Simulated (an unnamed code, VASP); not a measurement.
**TaC: VASP beside the unnamed code**

Wanted: the spread between two codes on one cell, functional and k mesh. The cell is taken from a series of runs on this material, whose earlier steps may have relaxed, scaled, displaced or heated it; both programs get it as it stands.

Main program and level: unnamed code; plane waves, with VASP 6.6.1 beside it; PBE.

## 1. The starting structure

It takes space group Fm-3m (No. 225, cubic). Conventional cell: a = 4.476 Å, b = 4.476 Å, c = 4.476 Å, α = 90.00°, β = 90.00°, γ = 90.00°. Ta has 6 C at 2.24 Å nearest. Nearest to C lie 6 Ta at 2.24 Å. Farther neighbours are not listed.

Structure file:

```xyz
2
Lattice="0.0000 2.2382 2.2382 2.2382 0.0000 2.2382 2.2382 2.2382 0.0000" Properties=species:S:1:pos:R:3 pbc="T T T"
Ta    0.0000    0.0000    0.0000
C     2.2382    2.2382    2.2382
```

## 2. VASP: elastic constants, PBE

Elastic constants are differences of stresses under small strains, so they test the stress and the mesh.

Lines of VASP's logs that name or quote its potential files are left out.

Input file INCAR:

```
SYSTEM = TaC
PREC = Accurate
ENCUT = 600
EDIFF = 1E-08
NELM = 120
ISMEAR = -1
SIGMA = 0.15
LREAL = .FALSE.
ALGO = Normal
GGA = PE
NBANDS = 13
LASPH = .TRUE.
LORBIT = 11
LWAVE = .FALSE.
LCHARG = .FALSE.
ISIF = 3
IBRION = 6
NFREE = 2
POTIM = 0.015
NSW = 1
GGA_COMPAT = .FALSE.
KPAR = 2
```

Input file POSCAR:

```
TaC
1.0
    0.0000000000      2.2381962654      2.2381962654
    2.2381962654      0.0000000000      2.2381962654
    2.2381962654      2.2381962654      0.0000000000
Ta C
1 1
Direct
    0.0000000000      0.0000000000      0.0000000000
    0.5000000000      0.5000000000      0.5000000000
```

Input file KPOINTS:

```
Automatic mesh
0
Gamma
20 20 20
0 0 0
```

Potentials, in the order of the species: Ta_pv and C (PBE family, release 64).

Command:

```console
> mpirun -np 2 vasp_std
```

Numbers of over 12 decimals in the logs are rounded to 6 here.

Output:

```text
[banner, memory and clock lines left out]
running    2 mpi-ranks, on    1 nodes
 distrk:  each k-point on    1 cores,    2 groups
 distr:  one band on    1 cores,    1 groups

 POSCAR found type information on POSCAR TaC
 POSCAR found :  2 types and       2 ions
 LDA part: xc-table for (Slater+PW92), standard interpolation
 POSCAR, INCAR and KPOINTS ok, starting setup
 FFT: planning ... GRIDC
 FFT: planning ... GRID_SOFT
 FFT: planning ... GRID
 WAVECAR not read
 entering main loop
       N       E                     dE             d eps       ncg     rms          rms(c)
DAV:   1     0.891340684101E+02    0.89134E+02   -0.87298E+03  6664   0.126E+03
DAV:   2    -0.225373055505E+02   -0.11167E+03   -0.10646E+03  8151   0.318E+02
DAV:   3    -0.256859430910E+02   -0.31486E+01   -0.31142E+01  8016   0.475E+01
DAV:   4    -0.257092658496E+02   -0.23323E-01   -0.23310E-01  7404   0.441E+00
DAV:   5    -0.257094139648E+02   -0.14812E-03   -0.14811E-03  8069   0.333E-01    0.239E+01
DAV:   6    -0.222862427209E+02    0.34232E+01   -0.94858E+00  7701   0.271E+01    0.869E+00
DAV:   7    -0.222559590273E+02    0.30284E-01   -0.44169E-01  7446   0.520E+00    0.582E+00
DAV:   8    -0.222335215251E+02    0.22438E-01   -0.11498E-01  7876   0.270E+00    0.128E+00
DAV:   9    -0.222270604298E+02    0.64611E-02   -0.16485E-02  7701   0.836E-01    0.125E-01
DAV:  10    -0.222271017603E+02   -0.41330E-04   -0.82503E-04  8096   0.345E-01    0.450E-02
DAV:  11    -0.222270542782E+02    0.47482E-04   -0.83393E-05  7981   0.886E-02    0.103E-02
DAV:  12    -0.222270534073E+02    0.87097E-06   -0.12151E-05  7871   0.298E-02    0.364E-03
DAV:  13    -0.222270527454E+02    0.66183E-06   -0.20785E-07  8164   0.441E-03    0.376E-03
DAV:  14    -0.222270527377E+02    0.77464E-08   -0.11565E-07  7861   0.245E-03    0.429E-04
DAV:  15    -0.222270527531E+02   -0.15407E-07   -0.36798E-09  3603   0.532E-04    0.128E-04
DAV:  16    -0.222270527567E+02   -0.36348E-08   -0.78538E-10  3378   0.225E-04
   1 F= -.22227053E+02 E0= -.22203500E+02  d E =-.471046E-01
[... from here on, the cycles between the ionic steps are left out ...]
   2 F= -.22217473E+02 E0= -.22193505E+02  d E =-.479367E-01
   3 F= -.22213817E+02 E0= -.22190682E+02  d E =-.462685E-01
   8 F= -.22224265E+02 E0= -.22200698E+02  d E =-.471344E-01
   9 F= -.22224265E+02 E0= -.22200698E+02  d E =-.471343E-01
  10 F= -.22224265E+02 E0= -.22200698E+02  d E =-.471344E-01
  11 F= -.22224265E+02 E0= -.22200698E+02  d E =-.471344E-01
  12 F= -.22224265E+02 E0= -.22200698E+02  d E =-.471344E-01
  13 F= -.22224265E+02 E0= -.22200698E+02  d E =-.471344E-01
  14 F= -.22225707E+02 E0= -.22202146E+02  d E =-.471227E-01
  15 F= -.22225707E+02 E0= -.22202146E+02  d E =-.471227E-01
  16 F= -.22225707E+02 E0= -.22202145E+02  d E =-.471227E-01
 Finite differences progress:
  Degree of freedom:   8/  8
  Displacement:        1/  2
  Total:              15/ 16
 bond charge predicted
       N       E                     dE             d eps       ncg     rms          rms(c)
DAV:   1    -0.222272580288E+02   -0.15512E-02   -0.14581E+00 16811   0.800E+00    0.217E-01
DAV:   2    -0.222261767480E+02    0.10813E-02   -0.82095E-03 20181   0.730E-01    0.112E-01
DAV:   3    -0.222256918498E+02    0.48490E-03   -0.13577E-03 18956   0.306E-01    0.241E-02
DAV:   4    -0.222257068032E+02   -0.14953E-04   -0.18999E-04 19461   0.102E-01    0.185E-02
DAV:   5    -0.222257068477E+02   -0.44482E-07   -0.32517E-06 20051   0.197E-02    0.473E-03
DAV:   6    -0.222257068357E+02    0.11971E-07   -0.37580E-07 19616   0.649E-03    0.145E-03
DAV:   7    -0.222257068414E+02   -0.56868E-08   -0.71049E-08 19234   0.225E-03
  17 F= -.22225707E+02 E0= -.22202145E+02  d E =-.471227E-01
 Finite differences progress:
  Degree of freedom:   8/  8
  Displacement:        2/  2
  Total:              16/ 16
```

OUTCAR, selected parts (step 2):

```text
ion  position               nearest neighbor table
   1  0.000  0.000  0.000-   2 2.24   2 2.24   2 2.24   2 2.24   2 2.24   2 2.24
   2  0.500  0.500  0.500-   1 2.24   1 2.24   1 2.24   1 2.24   1 2.24   1 2.24

  LATTYP: Found a face centered cubic cell.
 ALAT       =     4.4763925308

 Subroutine GETGRP returns: Found 48 space group operations
 (whereof 48 operations were pure point group operations)

The static configuration has the point symmetry O_h .

 Found    256 irreducible k-points:

   k-points           NKPTS =    256   k-points in BZ     NKDIM =    256   number of bands    NBANDS=     13

   dimension x,y,z NGX =    28 NGY =   28 NGZ =   28
   dimension x,y,z NGXF=    56 NGYF=   56 NGZF=   56

   ENCUT  =  600.0 eV  44.10 Ry    6.64 a.u.   6.32  6.32  6.32*2*pi/ulx,y,z

   NELECT =      15.0000    total number of electrons

 k-points in reciprocal lattice and weights: Automatic mesh
   0.00000000  0.00000000  0.00000000       0.000
   0.05000000  0.00000000  0.00000000       0.001
   0.10000000  0.00000000  0.00000000       0.001
   0.15000000  0.00000000  0.00000000       0.001
   0.20000000  0.00000000  0.00000000       0.001
   0.25000000  0.00000000  0.00000000       0.001
   0.30000000  0.00000000  0.00000000       0.001
   0.35000000  0.00000000  0.00000000       0.001
   0.40000000  0.00000000  0.00000000       0.001
[...]
-0.30000000  0.50000000  0.20000000       0.002
  -0.25000000  0.50000000  0.25000000       0.001

 average (electrostatic) potential at core
       1 -35.4481       2 -46.8482

 E-fermi :   8.2550

 k-point     1 :       0.0000    0.0000    0.0000
  band No.  band energies     occupation
    ...
      6       6.9329      1.99970
      7       6.9459      1.99968
      8       7.7603      1.92871
      9       7.7925      1.91242
     10       7.7925      1.91242
     11       8.8921      0.02821
     12       8.9124      0.02468
     13      14.6574      0.00000

 k-point     2 :       0.0500    0.0000    0.0000
  band No.  band energies     occupation
    ...
      6       6.7913      1.99988
      7       6.8077      1.99987
      8       7.4656      1.98969
      9       7.4799      1.98867
     10       8.0469      1.60031
     11       9.4844      0.00055
     12       9.4957      0.00051
     13      14.7998      0.00000

 k-point     3 :       0.1000    0.0000    0.0000
  band No.  band energies     occupation
    ...
      6       6.1844      2.00000
      7       6.1942      2.00000
      8       7.4778      1.98882
      9       7.4831      1.98843
     10       8.3992      0.55317
     11      10.4986      0.00000
     12      10.5054      0.00000
     13      15.1893      0.00000

  Total        0.0947842      0.0801196      0.0801196      0.0000000     -0.0000000      0.0000000
  in kB        6.7720790      5.7243305      5.7243305      0.0000000     -0.0000000      0.0000000
  external PRESSURE =       6.0735800 kB  Pullay stress =       0.0000000 kB

  energy-cutoff  :      600.00
  volume of cell :       22.42
      direct lattice vectors                 reciprocal lattice vectors
     0.000000000  2.238196265  2.238196265    -0.223394171  0.223394171  0.223394171
     2.238196265  0.000000000  2.238196265     0.223394171 -0.223394171  0.223394171
     2.238196265  2.238196265  0.000000000     0.223394171  0.223394171 -0.223394171

 POSITION                                       TOTAL-FORCE (eV/Angst)
 -----------------------------------------------------------------------------------
      0.00000      0.00000      0.00000        -0.179376      0.000000      0.000000
      2.22320      2.23820      2.23820         0.179376      0.000000      0.000000
 -----------------------------------------------------------------------------------
    total drift:                               -0.000060     -0.000000     -0.000000

  FREE ENERGIE OF THE ION-ELECTRON SYSTEM (eV)
  ---------------------------------------------------
  free  energy   TOTEN  =       -22.2257068414 eV

  energy  without entropy=      -22.1785841515  energy(sigma->0) =      -22.20214550

  SYMMETRIZED ELASTIC MODULI (kBar)
 Direction    XX          YY          ZZ          XY          YZ          ZX
 --------------------------------------------------------------------------------
 XX        7244.9852   1266.0337   1266.0337     -0.0000      0.0000      0.0000
 YY        1266.0337   7244.9852   1266.0337     -0.0000      0.0000      0.0000
 ZZ        1266.0337   1266.0337   7244.9852      0.0000     -0.0000     -0.0000
 XY          -0.0000     -0.0000      0.0000   1772.2472     -0.0000      0.0000
 YZ           0.0000      0.0000     -0.0000     -0.0000   1772.2472      0.0000
 ZX           0.0000      0.0000     -0.0000      0.0000      0.0000   1772.2472
 --------------------------------------------------------------------------------

 Eigenvectors and eigenvalues of the dynamical matrix
 ----------------------------------------------------

   1 f  =   16.109500 THz   101.218972 2PiTHz  537.355072 cm-1    66.623508 meV
             X         Y         Z           dx          dy          dz
      0.000000  0.000000  0.000000     0.000000    0.249532    0.000000
      2.238196  2.238196  2.238196     0.000000   -0.968367    0.000000

   2 f  =   16.109500 THz   101.218972 2PiTHz  537.355072 cm-1    66.623508 meV
             X         Y         Z           dx          dy          dz
      0.000000  0.000000  0.000000    -0.249532    0.000000    0.000000
      2.238196  2.238196  2.238196     0.968367    0.000000    0.000000

   3 f  =   16.109500 THz   101.218972 2PiTHz  537.355072 cm-1    66.623508 meV
             X         Y         Z           dx          dy          dz
      0.000000  0.000000  0.000000     0.000000    0.000000   -0.249532
      2.238196  2.238196  2.238196     0.000000    0.000000    0.968367

   4 f/i=    0.000661 THz     0.004155 2PiTHz    0.022057 cm-1     0.002735 meV
             X         Y         Z           dx          dy          dz
      0.000000  0.000000  0.000000     0.000000   -0.968367    0.000000
      2.238196  2.238196  2.238196     0.000000   -0.249532    0.000000

   5 f/i=    0.000661 THz     0.004155 2PiTHz    0.022057 cm-1     0.002735 meV
             X         Y         Z           dx          dy          dz
      0.000000  0.000000  0.000000     0.968367    0.000000    0.000000
      2.238196  2.238196  2.238196     0.249532    0.000000    0.000000

   6 f/i=    0.000661 THz     0.004155 2PiTHz    0.022057 cm-1     0.002735 meV
             X         Y         Z           dx          dy          dz
      0.000000  0.000000  0.000000     0.000000    0.000000    0.968367
      2.238196  2.238196  2.238196     0.000000    0.000000    0.249532

 ELASTIC MODULI CONTR FROM IONIC RELAXATION (kBar)
 Direction    XX          YY          ZZ          XY          YZ          ZX
 --------------------------------------------------------------------------------
 XX           0.0000      0.0000      0.0000      0.0000      0.0000      0.0000
 YY           0.0000      0.0000      0.0000      0.0000      0.0000      0.0000
 ZZ           0.0000      0.0000      0.0000      0.0000      0.0000      0.0000
 XY           0.0000      0.0000      0.0000      0.0000      0.0000      0.0000
 YZ           0.0000      0.0000      0.0000      0.0000      0.0000      0.0000
 ZX           0.0000      0.0000      0.0000      0.0000      0.0000      0.0000
 --------------------------------------------------------------------------------

 TOTAL ELASTIC MODULI (kBar)
 Direction    XX          YY          ZZ          XY          YZ          ZX
 --------------------------------------------------------------------------------
 XX        7244.9852   1266.0337   1266.0337     -0.0000      0.0000      0.0000
 YY        1266.0337   7244.9852   1266.0337     -0.0000      0.0000      0.0000
 ZZ        1266.0337   1266.0337   7244.9852      0.0000     -0.0000     -0.0000
 XY          -0.0000     -0.0000      0.0000   1772.2472     -0.0000      0.0000
 YZ           0.0000      0.0000     -0.0000     -0.0000   1772.2472      0.0000
 ZX           0.0000      0.0000     -0.0000      0.0000      0.0000   1772.2472
 --------------------------------------------------------------------------------

 total charge
# of ion       s       p       d       tot
------------------------------------------
    1        0.298   6.265   2.368   8.931
    2        0.862   1.576   0.000   2.438
--------------------------------------------------
tot          1.160   7.841   2.368  11.368

[... 3 further parts left out ...]
```

CONTCAR:

```
TaC
   1.00000000000000
     0.0000000000000000    2.2381962654000001    2.2381962654000001
     2.2381962654000001    0.0000000000000000    2.2381962654000001
     2.2381962654000001    2.2381962654000001    0.0000000000000000
  Ta              C
     1     1
Direct
     0.0000000000000000    0.0000000000000000    0.0000000000000000
     0.5033509125700644    0.4966490874299356    0.4966490874299356
```

Levels, forces or a CONTCAR printed for this step are those of its last displaced cell, not of the structure at rest.

(Part 1 of 2 ends here.)

[Lines on the potential files, build, host, timing and source positions are cut from VASP's logs without a mark.]

[Logs are printed without paths, hosts, clocks, repeated set-up lines and the standing remarks that a program may print on its own settings, such as how far it seeks lower states.]

[Hosts, paths, dates, database ids (printed as entryN), source tags and the programs' standing remarks are cut or masked in the printed files.]

[VASP runs that did not converge can be left out without a line of their own.]
